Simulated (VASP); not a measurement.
# MgRe2: accuracy against cost in the speed settings and SCF threshold, part 3 of 5

Aim: find what the speed settings and SCF threshold change for MgRe2, and what they cost. The atoms are off their equilibrium sites, so that forces can be compared too. The series runs use PBE, on a cell relaxed with PBE. The cell is invented: it takes the structure of a Materials Project entry for MgPt2 (space group 189 there), with some of its atoms replaced by other elements, volume scaled by an estimate. It may not be a known or stable phase.

VASP 6.6.1; PBE; plane waves and PAW (Re, Mg); invented cell.

Still holding for the runs below: The k-mesh is coarse for a metal.

So far. Step 4 (Speed settings: KPAR = 1, NCORE = 1): The series starts at -8.4288 eV an atom and 0.00 GPa, after 15 cycles in 18 s. Step 5 (Speed settings: KPAR = 1, NCORE = 2): Against the first of the series the energy stays within 0.01 meV an atom and the pressure within 0.01 GPa, after 15 cycles in 17 s.

## (6) Speed settings: KPAR = 1, NCORE = 8

INCAR

```
SYSTEM = MgRe2
PREC = Accurate
ENCUT = 400
EDIFF = 1E-06
NELM = 100
ISMEAR = -1
SIGMA = 0.05
LREAL = .FALSE.
ALGO = Normal
GGA = PE
NBANDS = 22
LORBIT = 11
LWAVE = .FALSE.
LCHARG = .FALSE.
KPAR = 1
NCORE = 8
ISIF = 2
```

POSCAR

```
MgRe2
1.0
    4.8419772759      0.0000000000      0.0000000000
   -2.4209886380      4.1932748559      0.0000000000
    0.0000000000      0.0000000000      4.5511112812
Re Mg
4 2
Direct
    0.0111840000      0.0025850000      0.5014840000
    0.0032850000      0.3363670000      0.0052090000
    0.3389800000      0.0148830000     -0.0059470000
    0.6716650000      0.6627630000      0.0009430000
    0.3237780000      0.6646010000      0.4976600000
    0.6572690000      0.3349240000      0.5075170000
```

KPOINTS

```
Automatic mesh
0
Gamma
5 5 4
0 0 0
```

PAW data sets: Re and Mg (PBE family, release 64).

Command:

```bash
$ mpirun -np 8 vasp_std
```

The log of the run:

```text
[banner, memory and clock lines left out]
running    8 mpi-ranks, on    1 nodes
[...]
[... a notice as in an earlier step ...]

 LDA part: xc-table for (Slater+PW92), standard interpolation
 POSCAR, INCAR and KPOINTS ok, starting setup
[...]
entering main loop
       N       E                     dE             d eps       ncg     rms          rms(c)
DAV:   1     0.125922866382E+03    0.12592E+03   -0.11666E+04  4474   0.149E+03
DAV:   2    -0.310793757513E+02   -0.15700E+03   -0.14541E+03  4368   0.734E+02
DAV:   3    -0.502805799782E+02   -0.19201E+02   -0.16462E+02  3930   0.262E+02
DAV:   4    -0.534895014064E+02   -0.32089E+01   -0.28986E+01  4284   0.697E+01
[...]
DAV:  13    -0.505871284430E+02   -0.50038E-08   -0.16799E-04  4248   0.258E-01    0.452E-02
DAV:  14    -0.505871267850E+02    0.16580E-05   -0.11728E-05  2776   0.882E-02    0.181E-02
DAV:  15    -0.505871260182E+02    0.76674E-06   -0.16507E-06  2064   0.551E-02
   1 F= -.50587126E+02 E0= -.50572915E+02  d E =-.284222E-01
```

Elapsed: 18 s, on 8 MPI ranks of AMD EPYC 7R43, shared host; peak memory 0.66 GiB; 2.3 min of CPU time.

OUTCAR, selected parts (step 6):

```text
  Total       -0.1040417     -0.0404745      0.1467286      0.1959020      0.1234963     -0.3168240
  in kB       -1.8039501     -0.7017766      2.5440866      3.3966902      2.1412680     -5.4933228
  external PRESSURE =       0.0127866 kB  Pullay stress =       0.0000000 kB

 POSITION                                       TOTAL-FORCE (eV/Angst)
 -----------------------------------------------------------------------------------
      0.04789      0.01084      2.28231        -0.911606     -0.069621     -0.045639
     -0.79843      1.41048      0.02371         0.027734     -0.195077     -0.143178
      1.60530      0.06241      4.52405         0.061236     -0.570830      0.404414
      1.64764      2.77915      0.00429        -0.197912      0.568582      0.095639
     -0.04127      2.78685      2.26491         0.405508      0.230757      0.106587
      2.37163      1.40443      2.30977         0.615039      0.036189     -0.417822
 -----------------------------------------------------------------------------------
    total drift:                                0.001600     -0.000353      0.000101

  FREE ENERGIE OF THE ION-ELECTRON SYSTEM (eV)
  ---------------------------------------------------
  free  energy   TOTEN  =       -50.5871260182 eV

  energy  without entropy=      -50.5587038070  energy(sigma->0) =      -50.57291491

[... 1 part as in an earlier step ...]

[... 2 further parts left out ...]
[key lines of the parts left out:]
E-fermi :   6.3766
```

Against the first of the series the energy stays within 0.01 meV an atom and the pressure within 0.01 GPa, after 15 cycles in 18 s.

## (7) Speed settings: KPAR = 2, NCORE = 1

Changes to INCAR since step 6:

```diff
@@ -14,4 +14,4 @@
 LCHARG = .FALSE.
-KPAR = 1
-NCORE = 8
+KPAR = 2
+NCORE = 1
 ISIF = 2
```

POSCAR is that of step 6.

KPOINTS is that of step 6.

Command:

```bash
$ mpirun -np 8 vasp_std
```

The log of the run:

```text
[banner, memory and clock lines left out]
running    8 mpi-ranks, on    1 nodes
[...]
[... a notice as in an earlier step ...]

 LDA part: xc-table for (Slater+PW92), standard interpolation
 [... a notice as in an earlier step ...]

 POSCAR, INCAR and KPOINTS ok, starting setup
[...]
entering main loop
       N       E                     dE             d eps       ncg     rms          rms(c)
DAV:   1     0.100954121154E+03    0.10095E+03   -0.11542E+04  4896   0.136E+03
DAV:   2    -0.369330966292E+02   -0.13789E+03   -0.12203E+03  4512   0.562E+02
DAV:   3    -0.521469287170E+02   -0.15214E+02   -0.12968E+02  4352   0.184E+02
DAV:   4    -0.536861273151E+02   -0.15392E+01   -0.14469E+01  4336   0.513E+01
[...]
DAV:  13    -0.505871287249E+02   -0.38870E-05   -0.12593E-04  4584   0.204E-01    0.406E-02
DAV:  14    -0.505871268761E+02    0.18488E-05   -0.89903E-06  3176   0.886E-02    0.162E-02
DAV:  15    -0.505871260087E+02    0.86743E-06   -0.14038E-06  2368   0.498E-02
   1 F= -.50587126E+02 E0= -.50572916E+02  d E =-.284191E-01
```

Run time: 17 s. Hardware: 8 MPI ranks; peak memory 0.99 GiB; 2.1 min of CPU time.

From OUTCAR (step 7):

```text
  Total       -0.1062130     -0.0427515      0.1428681      0.1958963      0.1234691     -0.3168709
  in kB       -1.8415967     -0.7412565      2.4771505      3.3965917      2.1407961     -5.4941355
  external PRESSURE =      -0.0352342 kB  Pullay stress =       0.0000000 kB

  FREE ENERGIE OF THE ION-ELECTRON SYSTEM (eV)
  ---------------------------------------------------
  free  energy   TOTEN  =       -50.5871260087 eV

  energy  without entropy=      -50.5587069067  energy(sigma->0) =      -50.57291646

[... 3 parts as in an earlier step ...]

[... 1 further part left out ...]
[key lines of the parts left out:]
E-fermi :   6.3766
```

Against the first of the series the energy stays within 0.01 meV an atom and the pressure within 0.01 GPa, after 15 cycles in 17 s.

## (8) Speed settings: KPAR = 2, NCORE = 4

Changes to INCAR since step 7:

```diff
@@ -15,3 +15,3 @@
 KPAR = 2
-NCORE = 1
+NCORE = 4
 ISIF = 2
```

POSCAR is that of step 7.

KPOINTS is that of step 7.

Command:

```bash
$ mpirun -np 8 vasp_std
```

The log of the run:

```text
[banner, memory and clock lines left out]
running    8 mpi-ranks, on    1 nodes
[...]
LDA part: xc-table for (Slater+PW92), standard interpolation
 POSCAR, INCAR and KPOINTS ok, starting setup
[...]
entering main loop
       N       E                     dE             d eps       ncg     rms          rms(c)
DAV:   1     0.125922866408E+03    0.12592E+03   -0.11666E+04  4474   0.149E+03
DAV:   2    -0.310793757788E+02   -0.15700E+03   -0.14541E+03  4368   0.734E+02
DAV:   3    -0.502805799569E+02   -0.19201E+02   -0.16462E+02  3930   0.262E+02
DAV:   4    -0.534895014109E+02   -0.32089E+01   -0.28986E+01  4284   0.697E+01
[...]
DAV:  13    -0.505871284434E+02   -0.62453E-08   -0.16799E-04  4248   0.258E-01    0.452E-02
DAV:  14    -0.505871267848E+02    0.16586E-05   -0.11728E-05  2776   0.882E-02    0.181E-02
DAV:  15    -0.505871260184E+02    0.76638E-06   -0.16507E-06  2064   0.551E-02
   1 F= -.50587126E+02 E0= -.50572915E+02  d E =-.284222E-01
```

The job ended after 14 s (8 MPI ranks; peak memory 0.82 GiB; 1.8 min of CPU time).

OUTCAR, selected parts (step 8):

```text
  Total       -0.1040417     -0.0404745      0.1467286      0.1959020      0.1234963     -0.3168240
  in kB       -1.8039501     -0.7017764      2.5440867      3.3966902      2.1412678     -5.4933229
  external PRESSURE =       0.0127868 kB  Pullay stress =       0.0000000 kB

  FREE ENERGIE OF THE ION-ELECTRON SYSTEM (eV)
  ---------------------------------------------------
  free  energy   TOTEN  =       -50.5871260184 eV

  energy  without entropy=      -50.5587038072  energy(sigma->0) =      -50.57291491

[... 3 parts as in an earlier step ...]

[... 1 further part left out ...]
[key lines of the parts left out:]
E-fermi :   6.3766
```

Against the first of the series the energy stays within 0.01 meV an atom and the pressure within 0.01 GPa, after 15 cycles in 14 s.

## (9) Speed settings: KPAR = 8, NCORE = 1

Changes to INCAR since step 8:

```diff
@@ -14,4 +14,4 @@
 LCHARG = .FALSE.
-KPAR = 2
-NCORE = 4
+KPAR = 8
+NCORE = 1
 ISIF = 2
```

POSCAR is that of step 8.

KPOINTS is that of step 8.

Command:

```bash
$ mpirun -np 8 vasp_std
```

The log of the run:

```text
[... set-up lines as in an earlier step ...]
 entering main loop
       N       E                     dE             d eps       ncg     rms          rms(c)
DAV:   1     0.125922866415E+03    0.12592E+03   -0.11666E+04  4474   0.149E+03
DAV:   2    -0.310793758050E+02   -0.15700E+03   -0.14541E+03  4368   0.734E+02
DAV:   3    -0.502805798831E+02   -0.19201E+02   -0.16462E+02  3930   0.262E+02
DAV:   4    -0.534895013880E+02   -0.32089E+01   -0.28986E+01  4284   0.697E+01
DAV:   5    -0.537804538620E+02   -0.29095E+00   -0.27369E+00  4128   0.150E+01    0.499E+01
DAV:   6    -0.511765766255E+02    0.26039E+01   -0.65836E+00  4320   0.508E+01    0.157E+01
DAV:   7    -0.510120648927E+02    0.16451E+00   -0.30058E+00  4224   0.361E+01    0.624E+00
DAV:   8    -0.506207594568E+02    0.39131E+00   -0.12195E+00  4352   0.294E+01    0.150E+00
DAV:   9    -0.505937540865E+02    0.27005E-01   -0.19341E-01  4008   0.435E+00    0.741E-01
[... 1 cycle as in an earlier step ...]
DAV:  11    -0.505874520970E+02    0.11323E-02   -0.49774E-03  4256   0.162E+00    0.214E-01
DAV:  12    -0.505871284370E+02    0.32366E-03   -0.10482E-03  4088   0.418E-01    0.869E-02
DAV:  13    -0.505871284434E+02   -0.64001E-08   -0.16799E-04  4248   0.258E-01    0.452E-02
DAV:  14    -0.505871267857E+02    0.16577E-05   -0.11728E-05  2776   0.882E-02    0.181E-02
DAV:  15    -0.505871260178E+02    0.76783E-06   -0.16510E-06  2064   0.551E-02
   1 F= -.50587126E+02 E0= -.50572915E+02  d E =-.284222E-01
```

Elapsed: 18 s, on 8 MPI ranks; peak memory 1.5 GiB.

From OUTCAR (step 9):

```text
  Total       -0.1040417     -0.0404745      0.1467286      0.1959020      0.1234963     -0.3168240
  in kB       -1.8039501     -0.7017766      2.5440868      3.3966903      2.1412681     -5.4933229
  external PRESSURE =       0.0127867 kB  Pullay stress =       0.0000000 kB

  FREE ENERGIE OF THE ION-ELECTRON SYSTEM (eV)
  ---------------------------------------------------
  free  energy   TOTEN  =       -50.5871260178 eV

  energy  without entropy=      -50.5587038066  energy(sigma->0) =      -50.57291491

[... 3 parts as in an earlier step ...]

[... 1 further part left out ...]
[key lines of the parts left out:]
E-fermi :   6.3766
```

Against the first of the series the energy stays within 0.01 meV an atom and the pressure within 0.01 GPa, after 15 cycles in 18 s.

## (10) Speed settings: LREAL = Auto

Changes to INCAR since step 9:

```diff
@@ -7,3 +7,3 @@
 SIGMA = 0.05
-LREAL = .FALSE.
+LREAL = Auto
 ALGO = Normal
@@ -15,3 +15,2 @@
 KPAR = 8
-NCORE = 1
 ISIF = 2
```

POSCAR is that of step 9.

KPOINTS is that of step 9.

Command:

```bash
$ mpirun -np 8 vasp_std
```

The log of the run:

```text
[banner, memory and clock lines left out]
running    8 mpi-ranks, on    1 nodes
[...]
[... a notice as in an earlier step ...]

|                                                                             |
|               ----> ADVICE to this user running VASP <----                  |
|                                                                             |
|     You have a (more or less) 'small supercell' and for smaller cells       |
|     it is recommended to use the reciprocal-space projection scheme!        |
|     The real-space optimization is not efficient for small cells and it     |
|     is also less accurate ...                                               |
|     Therefore, set LREAL=.FALSE. in the INCAR file.                         |
|                                                                             |

 LDA part: xc-table for (Slater+PW92), standard interpolation
 POSCAR, INCAR and KPOINTS ok, starting setup
[...]
entering main loop
       N       E                     dE             d eps       ncg     rms          rms(c)
DAV:   1     0.125728282527E+03    0.12573E+03   -0.11666E+04  4480   0.149E+03
DAV:   2    -0.311457100031E+02   -0.15687E+03   -0.14541E+03  4374   0.733E+02
DAV:   3    -0.503185589699E+02   -0.19173E+02   -0.16453E+02  3952   0.262E+02
DAV:   4    -0.534958814975E+02   -0.31773E+01   -0.28804E+01  4260   0.694E+01
[...]
DAV:  14    -0.505868107216E+02    0.11478E-05   -0.16805E-05  3136   0.108E-01    0.249E-02
DAV:  15    -0.505868086927E+02    0.20290E-05   -0.19648E-06  2064   0.655E-02    0.106E-02
DAV:  16    -0.505868092681E+02   -0.57539E-06   -0.67505E-06  2784   0.278E-02
   1 F= -.50586809E+02 E0= -.50572601E+02  d E =-.284173E-01
```

Run time: 31 s. Hardware: 8 MPI ranks; peak memory 1.4 GiB; 4 min of CPU time.

From OUTCAR (step 10):

```text
  Total       -0.1007189     -0.0397870      0.1419904      0.1942886      0.1249657     -0.3188532
  in kB       -1.7463366     -0.6898562      2.4619316      3.3687160      2.1667455     -5.5285074
  external PRESSURE =       0.0085796 kB  Pullay stress =       0.0000000 kB

 POSITION                                       TOTAL-FORCE (eV/Angst)
 -----------------------------------------------------------------------------------
      0.04789      0.01084      2.28231        -0.911079     -0.068548     -0.045609
     -0.79843      1.41048      0.02371         0.030963     -0.197363     -0.144172
      1.60530      0.06241      4.52405         0.059214     -0.570467      0.406563
      1.64764      2.77915      0.00429        -0.196832      0.568412      0.096363
     -0.04127      2.78685      2.26491         0.403205      0.230363      0.105633
      2.37163      1.40443      2.30977         0.614530      0.037604     -0.418779
 -----------------------------------------------------------------------------------
    total drift:                               -0.004260     -0.001263      0.003108

  FREE ENERGIE OF THE ION-ELECTRON SYSTEM (eV)
  ---------------------------------------------------
  free  energy   TOTEN  =       -50.5868092681 eV

  energy  without entropy=      -50.5583919994  energy(sigma->0) =      -50.57260063

[... 2 parts as in an earlier step ...]

[... 1 further part left out ...]
[key lines of the parts left out:]
E-fermi :   6.3766
```

Against the first of the series the energy moves by +0.05 meV an atom while the pressure stays within 0.01 GPa, after 16 cycles in 31 s.

## (11) Speed settings: NSIM = 1

Changes to INCAR since step 10:

```diff
@@ -7,3 +7,3 @@
 SIGMA = 0.05
-LREAL = Auto
+LREAL = .FALSE.
 ALGO = Normal
@@ -16 +16,2 @@
 ISIF = 2
+NSIM = 1
```

POSCAR is that of step 10.

KPOINTS is that of step 10.

Command:

```bash
$ mpirun -np 8 vasp_std
```

The log of the run:

```text
[... set-up lines as in an earlier step ...]
 entering main loop
       N       E                     dE             d eps       ncg     rms          rms(c)
DAV:   1     0.381410737591E+03    0.38141E+03   -0.86645E+03  3650   0.149E+03
DAV:   2     0.117700236390E+02   -0.36964E+03   -0.34343E+03  3720   0.152E+03
DAV:   3    -0.422725631638E+02   -0.54043E+02   -0.48407E+02  4440   0.631E+02
DAV:   4    -0.519095457468E+02   -0.96370E+01   -0.84505E+01  4000   0.180E+02
[...]
DAV:  14    -0.505871249888E+02   -0.17432E-05   -0.92478E-05  3818   0.205E-01    0.260E-02
DAV:  15    -0.505871264063E+02   -0.14175E-05   -0.11164E-05  2218   0.756E-02    0.184E-02
DAV:  16    -0.505871266310E+02   -0.22472E-06   -0.29851E-06  1930   0.420E-02
   1 F= -.50587127E+02 E0= -.50572915E+02  d E =-.284229E-01
```

Elapsed: 17 s, on 8 MPI ranks; peak memory 1.4 GiB.

OUTCAR, selected parts (step 11):

```text
  Total       -0.1005023     -0.0388159      0.1502236      0.1955632      0.1236764     -0.3167982
  in kB       -1.7425814     -0.6730183      2.6046844      3.3908149      2.1443900     -5.4928761
  external PRESSURE =       0.0630282 kB  Pullay stress =       0.0000000 kB

 POSITION                                       TOTAL-FORCE (eV/Angst)
 -----------------------------------------------------------------------------------
      0.04789      0.01084      2.28231        -0.912835     -0.069790     -0.045516
     -0.79843      1.41048      0.02371         0.028814     -0.196328     -0.143194
      1.60530      0.06241      4.52405         0.059323     -0.570356      0.404322
      1.64764      2.77915      0.00429        -0.196524      0.569638      0.095512
     -0.04127      2.78685      2.26491         0.405833      0.230464      0.106650
      2.37163      1.40443      2.30977         0.615388      0.036373     -0.417774
 -----------------------------------------------------------------------------------
    total drift:                                0.000216     -0.000127     -0.000112

  FREE ENERGIE OF THE ION-ELECTRON SYSTEM (eV)
  ---------------------------------------------------
  free  energy   TOTEN  =       -50.5871266310 eV

  energy  without entropy=      -50.5587037089  energy(sigma->0) =      -50.57291517

[... 2 parts as in an earlier step ...]

[... 1 further part left out ...]
[key lines of the parts left out:]
E-fermi :   6.3767
```

Against the first of the series the energy stays within 0.01 meV an atom; the pressure moves by +0.01 GPa, after 16 cycles in 17 s.

## (12) Speed settings: NSIM = 8

Changes to INCAR since step 11:

```diff
@@ -16,2 +16,2 @@
 ISIF = 2
-NSIM = 1
+NSIM = 8
```

POSCAR is that of step 11.

KPOINTS is that of step 11.

Command:

```bash
$ mpirun -np 8 vasp_std
```

The log of the run:

```text
[... set-up lines as in an earlier step ...]
 entering main loop
       N       E                     dE             d eps       ncg     rms          rms(c)
DAV:   1     0.464962329518E+02    0.46496E+02   -0.12835E+04  4488   0.149E+03
DAV:   2    -0.431971391623E+02   -0.89693E+02   -0.79948E+02  4344   0.344E+02
DAV:   3    -0.529074961516E+02   -0.97104E+01   -0.82220E+01  4380   0.136E+02
DAV:   4    -0.537369475120E+02   -0.82945E+00   -0.72679E+00  4418   0.224E+01
[...]
DAV:  12    -0.505871244227E+02    0.16956E-03   -0.66050E-04  4456   0.429E-01    0.749E-02
DAV:  13    -0.505871268491E+02   -0.24263E-05   -0.67328E-05  4280   0.107E-01    0.229E-02
DAV:  14    -0.505871269435E+02   -0.94406E-07   -0.46762E-06  2968   0.520E-02
   1 F= -.50587127E+02 E0= -.50572921E+02  d E =-.284119E-01
```

The job ended after 19 s (8 MPI ranks; peak memory 1.5 GiB; 2.5 min of CPU time).

OUTCAR, selected parts (step 12):

```text
  Total       -0.1032193     -0.0402873      0.1385609      0.1955788      0.1235475     -0.3169802
  in kB       -1.7896907     -0.6985308      2.4024684      3.3910859      2.1421549     -5.4960307
  external PRESSURE =      -0.0285844 kB  Pullay stress =       0.0000000 kB

 POSITION                                       TOTAL-FORCE (eV/Angst)
 -----------------------------------------------------------------------------------
      0.04789      0.01084      2.28231        -0.912848     -0.069655     -0.045631
     -0.79843      1.41048      0.02371         0.028456     -0.195803     -0.143130
      1.60530      0.06241      4.52405         0.060743     -0.570973      0.404403
      1.64764      2.77915      0.00429        -0.197324      0.569451      0.095591
     -0.04127      2.78685      2.26491         0.405846      0.230718      0.106631
      2.37163      1.40443      2.30977         0.615127      0.036262     -0.417865
 -----------------------------------------------------------------------------------
    total drift:                                0.000570     -0.000110      0.000015

  FREE ENERGIE OF THE ION-ELECTRON SYSTEM (eV)
  ---------------------------------------------------
  free  energy   TOTEN  =       -50.5871269435 eV

  energy  without entropy=      -50.5587150643  energy(sigma->0) =      -50.57292100

[... 2 parts as in an earlier step ...]

[... 1 further part left out ...]
[key lines of the parts left out:]
E-fermi :   6.3766
```

Against the first of the series the energy stays within 0.01 meV an atom and the pressure within 0.01 GPa, after 14 cycles in 19 s.

(Part 3 of 5 ends here.)

[Lines on the potential files, build, host, timing and source positions are cut from VASP's logs without a mark.]

[Logs are printed without paths, hosts, clocks, repeated set-up lines and the standing remarks that a program may print on its own settings, such as how far it seeks lower states.]

[Hosts, paths, dates, database ids (printed as entryN), source tags and the programs' standing remarks are cut or masked in the printed files.]

[A measured line is paired with the nearest computed mode of its activity, which favours agreement.]

[In band tables of VASP the shares of atoms and orbitals are scaled to a sum of 1 inside the atoms' spheres.]
